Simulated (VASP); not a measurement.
Write the native input for VASP 6.6.1 that does the following.

```yaml
Task: single point
Functional: PBE
Potentials_or_basis: VASP PAW PBE potentials, release 64 (Li_sv, Hf_pv, N)
Cutoff: 520 eV
k_mesh: 6 × 6 × 4
Occupations: gaussian, width 0.1 eV
Spin: no spin polarisation
Dipole_correction: no
Further_INCAR_settings: ALGO = Normal; EDIFF = 1e-06; NBANDS = 21
```

The structure of Li2HfN2 lies in POSCAR:

```
Li2HfN2
1.0
    3.2371210000      0.0000000000      0.0000000000
   -1.6185600000      2.8034290000      0.0000000000
    0.0000000000      0.0000000000      5.4235950000
Li Hf N
2 1 2
Direct
    0.6666670000      0.3333330000      0.3827890000
    0.3333330000      0.6666670000      0.6172110000
    0.0000000000      0.0000000000      0.0000000000
    0.6666670000      0.3333330000      0.7793850000
    0.3333330000      0.6666670000      0.2206150000
```

The cell comes from a database or a generator and needn't be the stable form of this composition.

The input as run:

INCAR

```
PREC = Accurate
ENCUT = 520
EDIFF = 1E-6
ISMEAR = 0
SIGMA = 0.1
LREAL = False
LASPH = True
NELM = 100
ALGO = Normal
ISIF = 2
LWAVE = False
LCHARG = False
GGA = PE
NBANDS = 21
```

KPOINTS

```
Automatic mesh
0
Gamma
  6 6 4
```

Potentials or basis: VASP PAW PBE potentials, release 64 (Li_sv, Hf_pv, N).

Launch:

```console
$ cat potpaw_PBE.64/Li_sv/POTCAR potpaw_PBE.64/Hf_pv/POTCAR potpaw_PBE.64/N/POTCAR > POTCAR
$ mpirun -np 1 vasp_std > vasp.out
```

Results of the run:

The largest force is 0.163 eV/Å and the band gap on the k mesh is 1.93 eV, indirect (least direct gap 2.73 eV).

Caveat: spin-orbit coupling is left out, which moves the levels of the heavy elements.

Wall time 12 s on 1 thread of Intel(R) Xeon(R) Platinum 8488C (Sapphire Rapids), on a shared host, peak memory 0.17 GiB.
